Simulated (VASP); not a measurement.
# BaHg (Pm-3m) in VASP: further runs

The runs below take BaHg through single point, with PBEsol.

Program: VASP 6.6.1. These are calculated values, not measurements. Logs are shortened: lines on timing, memory, paths and dates and some standing lists are left out, and cuts for length are marked.

### Step 1. The cell of the first run

The structure is cubic, space group Pm-3m (No. 221). The conventional cell has a = 3.733 Å, b = 3.733 Å, c = 3.733 Å, α = 90.00°, β = 90.00°, γ = 90.00°. Within 4.3 Å of Ba (site symmetry m-3m) lie 8 Hg at 3.23 Å and 6 Ba at 3.73 Å. Within 4.3 Å of Hg (site symmetry m-3m) lie 8 Ba at 3.23 Å and 6 Hg at 3.73 Å.

### Step 2. Single point, PBEsol

Input file INCAR:

```
ALGO = Normal ; EDIFF = 1E-6
ENCUT = 520 ; GGA = PS
ISIF = 2 ; ISMEAR = -1
LASPH = T ; LCHARG = T
LELF = T ; LREAL = F
LVHAR = T ; LWAVE = F
NBANDS = 18 ; NELM = 100
PREC = Accurate ; SIGMA = 0.1
```

Input file KPOINTS:

```
k-points
0
Gamma
  12 12 12
```

Input file POSCAR:

```
BaHg
1.0
    3.7327904391      0.0000000000      0.0000000000
    0.0000000000      3.7327904391      0.0000000000
    0.0000000000      0.0000000000      3.7327904391
Ba Hg
1 1
Direct
    0.0000000000      0.0000000000      0.0000000000
    0.5000000000      0.5000000000      0.5000000000
```

Potentials or basis: VASP PAW PBE potentials, release 64 (Ba_sv, Hg).

On the command line:

```
> cat potpaw_PBE.64/Ba_sv/POTCAR potpaw_PBE.64/Hg/POTCAR > POTCAR
> mpirun -np 1 vasp_std > vasp.out
```

OUTCAR:

```text
EDIFF = 1E-6
   ENCUT = 520
   GGA = PS
   ISIF = 2
   ISMEAR = -1
   LASPH = T
   LREAL = F
   NELM = 100
   PREC = Accurate

 ion  position               nearest neighbor table
   1  0.000  0.000  0.000-   2 3.23   2 3.23   2 3.23   2 3.23   2 3.23   2 3.23   2 3.23   2 3.23

   2  0.500  0.500  0.500-   1 3.23   1 3.23   1 3.23   1 3.23   1 3.23   1 3.23   1 3.23   1 3.23

  LATTYP: Found a simple cubic cell.
 ALAT       =     3.7327904391

  Lattice vectors:

 A1 = (   3.7327904391,   0.0000000000,   0.0000000000)
 A2 = (   0.0000000000,   3.7327904391,   0.0000000000)
 A3 = (   0.0000000000,   0.0000000000,   3.7327904391)

Analysis of symmetry for initial positions (statically):
=====================================================================
 Subroutine PRICEL returns:
 Original cell was already a primitive cell.

 Routine SETGRP: Setting up the symmetry group for a
 simple cubic supercell.

 Subroutine GETGRP returns: Found 48 space group operations
 (whereof 48 operations were pure point group operations)
 out of a pool of 48 trial point group operations.

The static configuration has the point symmetry O_h .

Analysis of symmetry for dynamics (positions and initial velocities):
=====================================================================
 Subroutine PRICEL returns:
 Original cell was already a primitive cell.

 Routine SETGRP: Setting up the symmetry group for a
 simple cubic supercell.

 Subroutine GETGRP returns: Found 48 space group operations
 (whereof 48 operations were pure point group operations)
 out of a pool of 48 trial point group operations.

The dynamic configuration has the point symmetry O_h .

 Subroutine INISYM returns: Found 48 space group operations
 (whereof 48 operations are pure point group operations),
 and found     1 'primitive' translations

----------------------------------------------------------------------------------------

                                     Primitive cell

  volume of cell :      52.0117

  direct lattice vectors                    reciprocal lattice vectors
     3.732790439  0.000000000  0.000000000     0.267896100  0.000000000  0.000000000
     0.000000000  3.732790439  0.000000000     0.000000000  0.267896100  0.000000000
     0.000000000  0.000000000  3.732790439     0.000000000  0.000000000  0.267896100

  length of vectors
     3.732790439  3.732790439  3.732790439     0.267896100  0.267896100  0.267896100

  position of ions in fractional coordinates (direct lattice)
     0.000000000  0.000000000  0.000000000
     0.500000000  0.500000000  0.500000000

  ion indices of the primitive-cell ions
   primitive index   ion index
                 1           1
                 2           2

----------------------------------------------------------------------------------------

 KPOINTS: k-points

Automatic generation of k-mesh.
 Grid dimensions read from file:
 generate k-points for:   12   12   12

 Generating k-lattice:

  Cartesian coordinates                     Fractional coordinates (reciprocal lattice)
     0.022324675  0.000000000  0.000000000     0.083333333  0.000000000  0.000000000
     0.000000000  0.022324675  0.000000000     0.000000000  0.083333333  0.000000000
     0.000000000  0.000000000  0.022324675     0.000000000  0.000000000  0.083333333

  Length of vectors
     0.022324675  0.022324675  0.022324675

  Shift w.r.t. Gamma in fractional coordinates (k-lattice)
     0.000000000  0.000000000  0.000000000

 Subroutine IBZKPT returns following result:
 ===========================================

 Found     84 irreducible k-points:

 Following reciprocal coordinates:
            Coordinates               Weight
  0.000000  0.000000  0.000000      1.000000
  0.083333  0.000000  0.000000      6.000000
  0.166667  0.000000  0.000000      6.000000
  0.250000  0.000000  0.000000      6.000000
  0.333333  0.000000  0.000000      6.000000
  0.416667  0.000000  0.000000      6.000000
[... 16 lines left out ...]
  0.333333  0.333333  0.000000     12.000000
  0.416667  0.333333  0.000000     24.000000
 [... further k-points ...]
   k-points           NKPTS =     84   k-points in BZ     NKDIM =     84   number of bands    NBANDS=     18
   number of dos      NEDOS =    301   number of ions     NIONS =      2
   total plane-waves  NPLWV =  21952
   dimension x,y,z NGX =    28 NGY =   28 NGZ =   28
   dimension x,y,z NGXF=    56 NGYF=   56 NGZF=   56
   ions per type =               1   1
   NGX,Y,Z   is equivalent  to a cutoff of  12.47, 12.47, 12.47 a.u.
   NGXF,Y,Z  is equivalent  to a cutoff of  24.94, 24.94, 24.94 a.u.
 SYSTEM =  unknown system
   PREC   = accura    normal or accurate (medium, high low for compatibility)
   ISTART =      0    job   : 0-new  1-cont  2-samecut
   ICHARG =      2    charge: 1-file 2-atom 10-const
   ISPIN  =      1    spin polarized calculation?
   LNONCOLLINEAR =      F non collinear calculations
   LSORBIT =      F    spin-orbit coupling
   LASPH  =      T    aspherical Exc in radial PAW
   ENCUT  =  520.0 eV  38.22 Ry    6.18 a.u.   6.94  6.94  6.94*2*pi/ulx,y,z
   NELM   =    100;   NELMIN=  2; NELMDL= -5     # of ELM steps
   EDIFF  = 0.1E-05   stopping-criterion for ELM
   LREAL  =      F    real-space projection
   EDIFFG = 0.1E-04   stopping-criterion for IOM
   NSW    =      0    number of steps for IOM
   IBRION =     -1    ionic relax: 0-MD 1-quasi-New 2-CG
   NFREE  =      0    steps in history (QN), initial steepest desc. (CG)
   ISIF   =      2    stress and relaxation
   ISYM   =      2    0-nonsym 1-usesym 2-fastsym
   POTIM  = 0.5000    time-step for ionic-motion
   TEBEG  =    0.0;   TEEND  =   0.0 temperature during run
   PSTRESS=    0.0 pullay stress
   NELECT =      22.0000    total number of electrons
   NUPDOWN=      -1.0000    fix difference up-down
   EMIN   =  10.00;   EMAX   =-10.00  energy-range for DOS
   EFERMI =   0.00;   METHOD = LEGACY
   ISMEAR =    -1;   SIGMA  =   0.10  broadening in eV -4-tet -1-fermi 0-gaus
   EFERMI_NEDOS =   21; number of points for ismear=-14 and -15
   IALGO  =     38    algorithm
   IMIX   =      4    mixing-type and parameters
     AMIX     =   0.40;   BMIX     =  1.00
     AMIX_MAG =   1.60;   BMIX_MAG =  1.00
  volume/ion in A,a.u.               =      26.01       175.50
  Fermi-wavevector in a.u.,A,eV,Ry     =   1.228897  2.322278 20.547350  1.510188
  Thomas-Fermi vector in A             =   2.363805
   LORBIT       =      0    0 simple, 1 ext, 2 COOP (PROOUT), +10 PAW based schemes
   GGA     = PS    functional components
   LHFCALC =     F    Hartree Fock is set to
   AEXX    =    0.0000 exact exchange contribution
   IVDW    =     0    specifies the selected vdW correction
   LEPSILON=     F    determine dielectric tensor
   LRPA    =     F    only Hartree local field effects (RPA)
 non-spin polarized calculation
  energy-cutoff  :      520.00
  volume of cell :       52.01
 maximum number of plane-waves:      1420
 NGX is ok and might be reduce to    28
   NGX = 13   NGY = 13   NGZ = 13

 number of electron      22.0000002 magnetization

 Free energy of the ion-electron system (eV)
  ---------------------------------------------------
  ext. energy  EPLUGINS =         0.00000000
  ---------------------------------------------------
  free energy    TOTEN  =        -3.17597365 eV

  energy without entropy =       -3.13666607  energy(sigma->0) =       -3.15631986

 E-fermi :   4.5156     XC(G=0): -10.7863

 val. band max:        4.5047160185   @ k =   0.5000   0.5000   0.1667
 cond. band min:       4.5407726693   @ k =   0.5000   0.5000   0.3333
 fundamental gap:      0.0360566508
 Fermi energy:         4.5155676515

 k-point     1 :       0.0000    0.0000    0.0000
  band No.  band energies     occupation
      1     -23.6075      2.00000
      2      -8.3893      2.00000
      3      -8.3893      2.00000
      4      -8.3893      2.00000
      5      -3.6585      2.00000
      6      -3.6585      2.00000
[... 10 lines left out ...]
     17      10.8542      0.00000
     18      10.8542      0.00000

 k-point     2 :       0.0833    0.0000    0.0000
  band No.  band energies     occupation
      1     -23.5982      2.00000
      2      -8.5271      2.00000
      3      -8.3871      2.00000
      4      -8.3871      2.00000
      5      -3.6488      2.00000
      6      -3.6066      2.00000
[... 10 lines left out ...]
     17      11.5559      0.00000
     18      11.5559      0.00000

 k-point     3 :       0.1667    0.0000    0.0000
  band No.  band energies     occupation
      1     -23.5726      2.00000
      2      -8.8712      2.00000
      3      -8.3810      2.00000
      4      -8.3810      2.00000
      5      -3.6219      2.00000
      6      -3.4691      2.00000
[... 10 lines left out ...]
     17      12.5459      0.00000
     18      12.5459      0.00000

 k-point     4 :       0.2500    0.0000    0.0000
  band No.  band energies     occupation
      1     -23.5372      2.00000
      2      -9.2847      2.00000
      3      -8.3730      2.00000
      4      -8.3730      2.00000
      5      -3.5847      2.00000
      6      -3.2857      2.00000
[... 375 lines left out ...]
      4      -8.2315      2.00000
      5      -3.4403      2.00000
      6      -3.2310      2.00000
[... 10 lines left out ...]
     17      12.8810      0.00000
     18      13.9651      0.00000

 k-point    23 :       0.3333    0.3333    0.0000
  band No.  band energies     occupation
      1     -23.4079      2.00000
      2      -9.4364      2.00000
      3      -9.2707      2.00000
      4      -8.2168      2.00000
      5      -3.4595      2.00000
      6      -3.2760      2.00000
[... 10 lines left out ...]
     17      11.9234      0.00000
     18      13.6130      0.00000

 k-point    24 :       0.4167    0.3333    0.0000
  band No.  band energies     occupation
      1     -23.3846      2.00000
      2      -9.5711      2.00000
      3      -9.2683      2.00000
      4      -8.1789      2.00000
      5      -3.4728      2.00000
      6      -3.3264      2.00000
[... 10 lines left out ...]
     17      12.1729      0.00000
     18      12.9936      0.00000

 [... further k-points ...]

------------------------ aborting loop because EDIFF is reached ----------------------------------------

  FORCE on cell =-STRESS in cart. coord.  units (eV):
  Direction    XX          YY          ZZ          XY          YZ          ZX
  --------------------------------------------------------------------------------------
  -------------------------------------------------------------------------------------
  Total        5.3320370      5.3320370      5.3320370     -0.0000000     -0.0000000     -0.0000000
  in kB      164.2490678    164.2490678    164.2490678     -0.0000000     -0.0000000     -0.0000000
  external PRESSURE =     164.2490678 kB  Pullay stress =       0.0000000 kB

 VOLUME and BASIS-vectors are now :
 -----------------------------------------------------------------------------
  energy-cutoff  :      520.00
  volume of cell :       52.01
      direct lattice vectors                 reciprocal lattice vectors
     3.732790439  0.000000000  0.000000000     0.267896100  0.000000000  0.000000000
     0.000000000  3.732790439  0.000000000     0.000000000  0.267896100  0.000000000
     0.000000000  0.000000000  3.732790439     0.000000000  0.000000000  0.267896100

 POSITION                                       TOTAL-FORCE (eV/Angst)
 -----------------------------------------------------------------------------------
      0.00000      0.00000      0.00000         0.000000      0.000000      0.000000
      1.86640      1.86640      1.86640         0.000000      0.000000      0.000000
 -----------------------------------------------------------------------------------
    total drift:                                0.000000      0.000000      0.000000

  FREE ENERGIE OF THE ION-ELECTRON SYSTEM (eV)
  ---------------------------------------------------
  free  energy   TOTEN  =        -3.1759736547 eV

  energy  without entropy=       -3.1366660683  energy(sigma->0) =       -3.15631986
```

It took 34 s on 1 thread of Intel Xeon Platinum 8488C (Sapphire Rapids), shared host; peak memory 0.21 GiB.

Results:

```
Free energy            : -3.1760 eV
Pressure               : 16.4 GPa
Band gap on the k mesh : zero (band 11 reaches 5.83 eV, above the bottom of band 12 at 2.25 eV)
```

Levels at points of the mesh, in eV from the Fermi level:
| k point | band 9 | band 10 | band 11 | band 12 | band 13 | band 14 |
| --- | --- | --- | --- | --- | --- | --- |
| (0.00, 0.00, 0.00) | -7.60 | -7.18 | 0.68 | 0.68 | 5.28 | 5.28 |
| (0.50, 0.00, 0.00) | -7.44 | -3.91 | -2.45 | 0.50 | 1.53 | 1.53 |
| (0.50, 0.50, 0.00) | -7.23 | -5.13 | 1.32 | 1.32 | 1.60 | 4.39 |
| (0.50, 0.50, 0.50) | -7.21 | -2.76 | -2.26 | -2.26 | -2.26 | 8.48 |

Caveat: the PAW data sets were made with another functional, which shifts forces and pressure a little; spin-orbit coupling is left out, which moves the levels of the heavy elements.

### Step 3. Single point, PBEsol

This run uses another cell than the first one, of 27.67 Å³/atom, 1.064 times its volume.

Input file INCAR:

```
PREC     = Accurate       # precision mode
ENCUT    = 520            # plane-wave cutoff, eV
EDIFF    = 1E-6           # SCF threshold, eV
ISMEAR   = -1             # smearing method
SIGMA    = 0.1            # smearing width, eV
LREAL    = F              # projectors in reciprocal space
LASPH    = T              # aspherical terms in the spheres
NELM     = 100            # most SCF steps
ALGO     = Normal         # electronic algorithm
ISIF     = 2              # what is computed and relaxed
LWAVE    = F              # write WAVECAR
LCHARG   = F              # write CHGCAR
GGA      = PS             # functional
NBANDS   = 18             # bands
```

Input file KPOINTS:

```
regular mesh
0
Gamma
  12 12 12
```

Input file POSCAR:

```
BaHg
1.0
    3.8107568441      0.0000000000      0.0000000000
    0.0000000000      3.8107568441      0.0000000000
    0.0000000000      0.0000000000      3.8107568441
Ba Hg
1 1
Direct
    0.0000000000      0.0000000000      0.0000000000
    0.5000000000      0.5000000000      0.5000000000
```

Potentials or basis: VASP PAW PBE potentials, release 64 (Ba_sv, Hg).

On the command line:

```
> cat potpaw_PBE.64/Ba_sv/POTCAR potpaw_PBE.64/Hg/POTCAR > POTCAR
> mpirun -np 1 vasp_std > vasp.out
```

It took 31 s on 1 thread of Intel Xeon Platinum 8488C (Sapphire Rapids), shared host; peak memory 0.21 GiB.

Results (log left out):

- Free energy: -3.4595 eV
- Pressure: 11.1 GPa
- Band gap on the k mesh: zero (band 11 reaches 5.23 eV, above the bottom of band 12 at 2.05 eV)

Levels at points of the mesh, in eV from the Fermi level:
```csv
k point,band 8,band 9,band 10,band 11,band 12,band 13,band 14,band 15
"(0.00, 0.00, 0.00)",-7.45,-7.45,-6.99,0.72,0.72,4.98,4.98,4.98
"(0.50, 0.00, 0.00)",-7.34,-7.33,-4.02,-2.36,0.63,1.56,1.56,5.80
"(0.50, 0.50, 0.00)",-7.66,-7.12,-4.99,1.15,1.15,1.53,4.20,4.20
"(0.50, 0.50, 0.50)",-7.11,-7.11,-2.80,-2.03,-2.03,-2.03,8.03,8.03
```

Caveat: the PAW data sets were made with another functional, which shifts forces and pressure a little; spin-orbit coupling is left out, which moves the levels of the heavy elements.

### Step 4. Single point, PBEsol

This run uses another cell than the first one, of 28.98 Å³/atom, 1.114 times its volume.

Input file INCAR:

```
SYSTEM = BaHg
  PREC = Accurate
  ENCUT = 520
  EDIFF = 1E-7
  ISMEAR = -1
  SIGMA = 0.1
  LREAL = .False.
  LASPH = .True.
  NELM = 60
  ALGO = Normal
  ISIF = 2
  LWAVE = .False.
  LCHARG = .True.
  GGA = PS
  LELF = .True.
  LVHAR = .True.
  NBANDS = 18
```

Input file KPOINTS:

```
Automatic mesh
0
Gamma
  12 12 12
  0 0 0
```

Input file POSCAR:

```
BaHg
1.0
    3.8700314143      0.0000000000      0.0000000000
    0.0000000000      3.8700314143      0.0000000000
    0.0000000000      0.0000000000      3.8700314143
Ba Hg
1 1
Direct
    0.0000000000      0.0000000000      0.0000000000
    0.5000000000      0.5000000000      0.5000000000
```

On the command line:

```
> cat potpaw_PBE.64/Ba_sv/POTCAR potpaw_PBE.64/Hg/POTCAR > POTCAR
> mpirun -np 1 vasp_std > vasp.out
```

Wall time 48 s (1 thread of Intel Xeon Platinum 8488C (Sapphire Rapids), shared host); peak memory 0.23 GiB.

Results (log left out):

```
Free energy            : -3.6138 eV
Pressure               : 7.8 GPa
Band gap on the k mesh : zero (band 11 reaches 4.81 eV, above the bottom of band 12 at 1.90 eV)
```

Levels at points of the mesh, in eV from the Fermi level:
```tsv
k point	band 8	band 9	band 10	band 11	band 12	band 13	band 14	band 15
(0.00, 0.00, 0.00)	-7.35	-7.35	-6.85	0.75	0.75	4.78	4.78	4.78
(0.50, 0.00, 0.00)	-7.27	-7.24	-4.09	-2.30	0.72	1.58	1.58	5.62
(0.50, 0.50, 0.00)	-7.53	-7.05	-4.89	1.04	1.04	1.47	4.07	4.07
(0.50, 0.50, 0.50)	-7.04	-7.04	-2.84	-1.87	-1.87	-1.87	7.69	7.69
```

Caveat: the PAW data sets were made with another functional, which shifts forces and pressure a little; spin-orbit coupling is left out, which moves the levels of the heavy elements.

### Step 5. Overview

```csv
cell,gap on the mesh (eV),pressure (GPa)
"a = 3.733 Å, 2 atoms",none,16.4
"a = 3.811 Å, 2 atoms",none,11.1
"a = 3.870 Å, 2 atoms",none,7.8
```

Alike in all rows: task single point; level PBEsol; potentials or basis VASP PAW PBE potentials, release 64 (Ba_sv, Hg); no spin polarisation; k mesh 12 × 12 × 12; cutoff (eV) 520; smearing fermi-dirac 0.1 eV.

Caveats: the PAW data sets were made with another functional, which shifts forces and pressure a little; spin-orbit coupling is left out, which moves the levels of the heavy elements.

Absolute energies hang on the potentials; compare differences alone.
